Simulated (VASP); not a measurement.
# NaWO3 (Pm-3m) in VASP: notebook

Runs on NaWO3. Level: PBEsol. Tasks: single point.

Program: VASP 6.6.1. These are calculated values, not measurements. Logs are shortened: lines on timing, memory, paths and dates and some standing lists are left out, and cuts for length are marked.

### Step 1. The cell of the first run

Symmetry: Pm-3m, No. 221, cubic system. Conventional cell: a = 3.735 Å, b = 3.735 Å, c = 3.735 Å, α = 90.00°, β = 90.00°, γ = 90.00°. Na (site symmetry m-3m) has 12 O at 2.64 Å and 8 W at 3.23 Å within 3.5 Å. W (site symmetry m-3m) has 6 O at 1.87 Å within 2.5 Å. O (site symmetry 4/mmm) has 2 W at 1.87 Å within 2.5 Å.

### Step 2. Single point, PBEsol (strain -0.030 along x and y, -0.030 along z)

INCAR reads:

```
PREC = Accurate
ENCUT = 520
EDIFF = 1E-6
ISMEAR = 0
SIGMA = 0.15
LREAL = F
LASPH = T
NELM = 80
ALGO = Fast
ISIF = 2
LWAVE = F
LCHARG = F
GGA = PS
NBANDS = 28
```

KPOINTS reads:

```
Automatic mesh
0
Gamma
  12 12 12
```

POSCAR reads:

```
NaWO3
1.0
    3.7345000000      0.0000000000      0.0000000000
    0.0000000000      3.7345000000      0.0000000000
    0.0000000000      0.0000000000      3.7345000000
Na W O
1 1 3
Direct
    0.0000000000      0.0000000000      0.0000000000
    0.5000000000      0.5000000000      0.5000000000
    0.5000000000      0.5000000000      0.0000000000
    0.0000000000      0.5000000000      0.5000000000
    0.5000000000      0.0000000000      0.5000000000
```

Potentials or basis: VASP PAW PBE potentials, release 64 (Na_pv, W_sv, O).

Launch:

```console
$ cat potpaw_PBE.64/Na_pv/POTCAR potpaw_PBE.64/W_sv/POTCAR potpaw_PBE.64/O/POTCAR > POTCAR
$ mpirun -np 1 vasp_std > vasp.out
```

OUTCAR:

```text
PREC = Accurate
   ENCUT = 520
   EDIFF = 1E-6
   ISMEAR = 0
   LREAL = F
   LASPH = T
   NELM = 80
   ISIF = 2
   GGA = PS

 ion  position               nearest neighbor table
   1  0.000  0.000  0.000-
   2  0.500  0.500  0.500-   3 1.87   4 1.87   5 1.87   3 1.87   5 1.87   4 1.87
   3  0.500  0.500  0.000-   2 1.87   2 1.87
   4  0.000  0.500  0.500-   2 1.87   2 1.87
   5  0.500  0.000  0.500-   2 1.87   2 1.87

  LATTYP: Found a simple cubic cell.
 ALAT       =     3.7345000000

  Lattice vectors:

 A1 = (   3.7345000000,   0.0000000000,   0.0000000000)
 A2 = (   0.0000000000,   3.7345000000,   0.0000000000)
 A3 = (   0.0000000000,   0.0000000000,   3.7345000000)

Analysis of symmetry for initial positions (statically):
=====================================================================
 Subroutine PRICEL returns:
 Original cell was already a primitive cell.

 Routine SETGRP: Setting up the symmetry group for a
 simple cubic supercell.

 Subroutine GETGRP returns: Found 48 space group operations
 (whereof 48 operations were pure point group operations)
 out of a pool of 48 trial point group operations.

The static configuration has the point symmetry O_h .

Analysis of symmetry for dynamics (positions and initial velocities):
=====================================================================
 Subroutine PRICEL returns:
 Original cell was already a primitive cell.

 Routine SETGRP: Setting up the symmetry group for a
 simple cubic supercell.

 Subroutine GETGRP returns: Found 48 space group operations
 (whereof 48 operations were pure point group operations)
 out of a pool of 48 trial point group operations.

The dynamic configuration has the point symmetry O_h .

 Subroutine INISYM returns: Found 48 space group operations
 (whereof 48 operations are pure point group operations),
 and found     1 'primitive' translations

----------------------------------------------------------------------------------------

                                     Primitive cell

  volume of cell :      52.0832

  direct lattice vectors                    reciprocal lattice vectors
     3.734500000  0.000000000  0.000000000     0.267773464  0.000000000  0.000000000
     0.000000000  3.734500000  0.000000000     0.000000000  0.267773464  0.000000000
     0.000000000  0.000000000  3.734500000     0.000000000  0.000000000  0.267773464

  length of vectors
     3.734500000  3.734500000  3.734500000     0.267773464  0.267773464  0.267773464

  position of ions in fractional coordinates (direct lattice)
     0.000000000  0.000000000  0.000000000
     0.500000000  0.500000000  0.500000000
     0.500000000  0.500000000  0.000000000
     0.000000000  0.500000000  0.500000000
     0.500000000  0.000000000  0.500000000

  ion indices of the primitive-cell ions
   primitive index   ion index
                 1           1
                 2           2
                 3           3
                 4           4
                 5           5

----------------------------------------------------------------------------------------

 KPOINTS: Automatic mesh

Automatic generation of k-mesh.
 Grid dimensions read from file:
 generate k-points for:   12   12   12

 Generating k-lattice:

  Cartesian coordinates                     Fractional coordinates (reciprocal lattice)
     0.022314455  0.000000000  0.000000000     0.083333333  0.000000000  0.000000000
     0.000000000  0.022314455  0.000000000     0.000000000  0.083333333  0.000000000
     0.000000000  0.000000000  0.022314455     0.000000000  0.000000000  0.083333333

  Length of vectors
     0.022314455  0.022314455  0.022314455

  Shift w.r.t. Gamma in fractional coordinates (k-lattice)
     0.000000000  0.000000000  0.000000000

 Subroutine IBZKPT returns following result:
 ===========================================

 Found     84 irreducible k-points:

 Following reciprocal coordinates:
            Coordinates               Weight
  0.000000  0.000000  0.000000      1.000000
  0.083333  0.000000  0.000000      6.000000
  0.166667  0.000000  0.000000      6.000000
  0.250000  0.000000  0.000000      6.000000
  0.333333  0.000000  0.000000      6.000000
  0.416667  0.000000  0.000000      6.000000
[... 16 lines left out ...]
  0.333333  0.333333  0.000000     12.000000
  0.416667  0.333333  0.000000     24.000000
 [... further k-points ...]
   k-points           NKPTS =     84   k-points in BZ     NKDIM =     84   number of bands    NBANDS=     28
   number of dos      NEDOS =    301   number of ions     NIONS =      5
   total plane-waves  NPLWV =  21952
   dimension x,y,z NGX =    28 NGY =   28 NGZ =   28
   dimension x,y,z NGXF=    56 NGYF=   56 NGZF=   56
   ions per type =               1   1   3
   NGX,Y,Z   is equivalent  to a cutoff of  12.46, 12.46, 12.46 a.u.
   NGXF,Y,Z  is equivalent  to a cutoff of  24.93, 24.93, 24.93 a.u.
 SYSTEM =  unknown system
   PREC   = accura    normal or accurate (medium, high low for compatibility)
   ISTART =      0    job   : 0-new  1-cont  2-samecut
   ICHARG =      2    charge: 1-file 2-atom 10-const
   ISPIN  =      1    spin polarized calculation?
   LNONCOLLINEAR =      F non collinear calculations
   LSORBIT =      F    spin-orbit coupling
   LASPH  =      T    aspherical Exc in radial PAW
   ENCUT  =  520.0 eV  38.22 Ry    6.18 a.u.   6.94  6.94  6.94*2*pi/ulx,y,z
   NELM   =     80;   NELMIN=  2; NELMDL= -5     # of ELM steps
   EDIFF  = 0.1E-05   stopping-criterion for ELM
   LREAL  =      F    real-space projection
   EDIFFG = 0.1E-04   stopping-criterion for IOM
   NSW    =      0    number of steps for IOM
   IBRION =     -1    ionic relax: 0-MD 1-quasi-New 2-CG
   NFREE  =      0    steps in history (QN), initial steepest desc. (CG)
   ISIF   =      2    stress and relaxation
   ISYM   =      2    0-nonsym 1-usesym 2-fastsym
   POTIM  = 0.5000    time-step for ionic-motion
   TEBEG  =    0.0;   TEEND  =   0.0 temperature during run
   PSTRESS=    0.0 pullay stress
   NELECT =      39.0000    total number of electrons
   NUPDOWN=      -1.0000    fix difference up-down
   EMIN   =  10.00;   EMAX   =-10.00  energy-range for DOS
   EFERMI =   0.00;   METHOD = LEGACY
   ISMEAR =     0;   SIGMA  =   0.15  broadening in eV -4-tet -1-fermi 0-gaus
   EFERMI_NEDOS =   21; number of points for ismear=-14 and -15
   IALGO  =     68    algorithm
   IMIX   =      4    mixing-type and parameters
     AMIX     =   0.40;   BMIX     =  1.00
     AMIX_MAG =   1.60;   BMIX_MAG =  1.00
  volume/ion in A,a.u.               =      10.42        70.29
  Fermi-wavevector in a.u.,A,eV,Ry     =   1.486611  2.809287 30.069028  2.210011
  Thomas-Fermi vector in A             =   2.599875
   LORBIT       =      0    0 simple, 1 ext, 2 COOP (PROOUT), +10 PAW based schemes
   GGA     = PS    functional components
   LHFCALC =     F    Hartree Fock is set to
   AEXX    =    0.0000 exact exchange contribution
   IVDW    =     0    specifies the selected vdW correction
   LEPSILON=     F    determine dielectric tensor
   LRPA    =     F    only Hartree local field effects (RPA)
 non-spin polarized calculation
 RMM-DIIS sequential band-by-band and
 Gauss-broadening in eV      SIGMA  =   0.15
  energy-cutoff  :      520.00
  volume of cell :       52.08
 maximum number of plane-waves:      1420
 NGX is ok and might be reduce to    28
   NGX = 13   NGY = 13   NGZ = 13

 number of electron      38.9999956 magnetization

 Free energy of the ion-electron system (eV)
  ---------------------------------------------------
  ext. energy  EPLUGINS =         0.00000000
  ---------------------------------------------------
  free energy    TOTEN  =       -41.01598016 eV

  energy without entropy =      -41.00909284  energy(sigma->0) =      -41.01253650

 E-fermi :   7.4796     XC(G=0): -11.6070

 val. band max:        7.4585482643   @ k =   0.5000   0.1667   0.1667
 cond. band min:       7.4970493210   @ k =   0.1667   0.1667   0.1667
 fundamental gap:      0.0385010567
 Fermi energy:         7.4795655651

 k-point     1 :       0.0000    0.0000    0.0000
  band No.  band energies     occupation
      1     -68.5763      2.00000
      2     -33.0502      2.00000
      3     -33.0502      2.00000
      4     -33.0502      2.00000
      5     -17.3844      2.00000
      6     -17.3844      2.00000
[... 20 lines left out ...]
     27      15.6701      0.00000
     28      19.8919      0.00000

 k-point     2 :       0.0833    0.0000    0.0000
  band No.  band energies     occupation
      1     -68.5762      2.00000
      2     -33.0585      2.00000
      3     -33.0498      2.00000
      4     -33.0498      2.00000
      5     -17.3896      2.00000
      6     -17.3843      2.00000
[... 20 lines left out ...]
     27      15.8008      0.00000
     28      19.7329      0.00000

 k-point     3 :       0.1667    0.0000    0.0000
  band No.  band energies     occupation
      1     -68.5760      2.00000
      2     -33.0813      2.00000
      3     -33.0487      2.00000
      4     -33.0487      2.00000
      5     -17.4037      2.00000
      6     -17.3838      2.00000
[... 20 lines left out ...]
     27      16.1697      0.00000
     28      19.6807      0.00000

 k-point     4 :       0.2500    0.0000    0.0000
  band No.  band energies     occupation
      1     -68.5758      2.00000
      2     -33.1120      2.00000
      3     -33.0473      2.00000
      4     -33.0473      2.00000
      5     -17.4224      2.00000
      6     -17.3832      2.00000
[... 578 lines left out ...]
     27      17.0060      0.00000
     28      17.7350      0.00000

 k-point    23 :       0.3333    0.3333    0.0000
  band No.  band energies     occupation
      1     -68.5747      2.00000
      2     -33.1381      2.00000
      3     -33.1377      2.00000
      4     -33.0414      2.00000
      5     -17.4219      2.00000
      6     -17.4099      2.00000
[... 20 lines left out ...]
     27      17.1613      0.00000
     28      17.6292      0.00000

 k-point    24 :       0.4167    0.3333    0.0000
  band No.  band energies     occupation
      1     -68.5746      2.00000
      2     -33.1600      2.00000
      3     -33.1368      2.00000
      4     -33.0403      2.00000
      5     -17.4247      2.00000
      6     -17.4096      2.00000
[... 20 lines left out ...]
     27      17.3476      0.00000
     28      17.7690      0.00000

 [... further k-points ...]

------------------------ aborting loop because EDIFF is reached ----------------------------------------

  FORCE on cell =-STRESS in cart. coord.  units (eV):
  Direction    XX          YY          ZZ          XY          YZ          ZX
  --------------------------------------------------------------------------------------
  -------------------------------------------------------------------------------------
  Total       11.0752147     11.0752147     11.0752147     -0.0000000      0.0000000     -0.0000000
  in kB      340.6946733    340.6946733    340.6946733     -0.0000000      0.0000000     -0.0000000
  external PRESSURE =     340.6946733 kB  Pullay stress =       0.0000000 kB

 VOLUME and BASIS-vectors are now :
 -----------------------------------------------------------------------------
  energy-cutoff  :      520.00
  volume of cell :       52.08
      direct lattice vectors                 reciprocal lattice vectors
     3.734500000  0.000000000  0.000000000     0.267773464  0.000000000  0.000000000
     0.000000000  3.734500000  0.000000000     0.000000000  0.267773464  0.000000000
     0.000000000  0.000000000  3.734500000     0.000000000  0.000000000  0.267773464

 POSITION                                       TOTAL-FORCE (eV/Angst)
 -----------------------------------------------------------------------------------
      0.00000      0.00000      0.00000         0.000000      0.000000      0.000000
      1.86725      1.86725      1.86725         0.000000      0.000000      0.000000
      1.86725      1.86725      0.00000         0.000000      0.000000      0.000000
      0.00000      1.86725      1.86725         0.000000      0.000000      0.000000
      1.86725      0.00000      1.86725         0.000000      0.000000      0.000000
 -----------------------------------------------------------------------------------
    total drift:                                0.000000      0.000000      0.000000

  FREE ENERGIE OF THE ION-ELECTRON SYSTEM (eV)
  ---------------------------------------------------
  free  energy   TOTEN  =       -41.0159801638 eV

  energy  without entropy=      -41.0090928432  energy(sigma->0) =      -41.01253650
```

It took 1.9 min on 1 thread of Oxide Virtual Turin-like, shared host; peak memory 0.2 GiB.

Results:

* Free energy: -41.0160 eV
* Pressure: 34.1 GPa
* Band gap on the k mesh: zero (an odd number of electrons rules out a gap without spin polarisation)

Levels at points of the mesh, in eV from the Fermi level:
```
           k point  band 16  band 17  band 18  band 19  band 20  band 21  band 22  band 23
(0.00, 0.00, 0.00)    -4.77    -4.20    -4.20    -4.20    -1.83    -1.83    -1.83     2.22
(0.50, 0.00, 0.00)    -5.96    -5.26    -4.33    -4.33    -1.72     1.90     1.90     4.18
(0.50, 0.50, 0.00)    -5.71    -5.71    -5.07    -3.40     1.95     1.95     3.51     5.64
(0.50, 0.50, 0.50)    -9.23    -3.37    -3.37    -3.37     3.56     3.56     3.56     4.59
```

Caveat: the cell differs from its parent crystal (strain -0.030 along x and y, -0.030 along z); the cell stands under pressure; the PAW data sets were made with another functional, which shifts forces and pressure a little; spin-orbit coupling is left out, which moves the levels of the heavy elements; an odd number of electrons without spin polarisation forces a metal; a magnetic or distorted state may lie lower.

### Step 3. Single point, PBEsol (strain -0.015 along x and y, -0.015 along z)

INCAR reads:

```
SYSTEM = NaWO3
ALGO = Fast
EDIFF = 1E-6
ENCUT = 520
GGA = PS
ISIF = 2
ISMEAR = 0
LASPH = .TRUE.
LCHARG = .FALSE.
LREAL = .FALSE.
LWAVE = .FALSE.
NBANDS = 28
NELM = 80
PREC = Accurate
SIGMA = 0.15
```

KPOINTS reads:

```
k-points
0
G
  12 12 12
  0 0 0
```

POSCAR, as its differences from that of step 2:

```diff
@@ -2,5 +2,5 @@
 1.0
-    3.7345000000      0.0000000000      0.0000000000
-    0.0000000000      3.7345000000      0.0000000000
-    0.0000000000      0.0000000000      3.7345000000
+    3.7922500000      0.0000000000      0.0000000000
+    0.0000000000      3.7922500000      0.0000000000
+    0.0000000000      0.0000000000      3.7922500000
 Na W O
```

Potentials or basis: VASP PAW PBE potentials, release 64 (Na_pv, W_sv, O).

Launch:

```console
$ cat potpaw_PBE.64/Na_pv/POTCAR potpaw_PBE.64/W_sv/POTCAR potpaw_PBE.64/O/POTCAR > POTCAR
$ mpirun -np 1 vasp_std > vasp.out
```

Run time: 4.3 min. Hardware: 1 thread of Oxide Virtual Turin-like, shared host; peak memory 0.2 GiB.

Results (log left out):

| Item | Value |
| --- | --- |
| Free energy | -41.4193 eV |
| Pressure | 18.7 GPa |
| Band gap on the k mesh | zero (an odd number of electrons rules out a gap without spin polarisation) |

Levels at points of the mesh, in eV from the Fermi level:
```
           k point  band 15  band 16  band 17  band 18  band 19  band 20  band 21  band 22  band 23  band 24
(0.00, 0.00, 0.00)    -4.50    -4.50    -4.06    -4.06    -4.06    -1.72    -1.72    -1.72     2.19     3.76
(0.50, 0.00, 0.00)    -5.78    -5.78    -4.95    -4.17    -4.17    -1.62     1.77     1.77     3.78     5.27
(0.50, 0.50, 0.00)    -6.68    -5.40    -5.40    -5.01    -3.22     1.81     1.81     3.26     5.12     6.82
(0.50, 0.50, 0.50)    -8.75    -8.75    -3.20    -3.20    -3.20     3.31     3.31     3.31     4.66     9.21
```

Caveat: the cell differs from its parent crystal (strain -0.015 along x and y, -0.015 along z); the cell stands under pressure; the PAW data sets were made with another functional, which shifts forces and pressure a little; spin-orbit coupling is left out, which moves the levels of the heavy elements; an odd number of electrons without spin polarisation forces a metal; a magnetic or distorted state may lie lower.

(Continued in part 2 of 2.)

The gap in the log of VASP goes by the Fermi energy; the results here count the filled bands.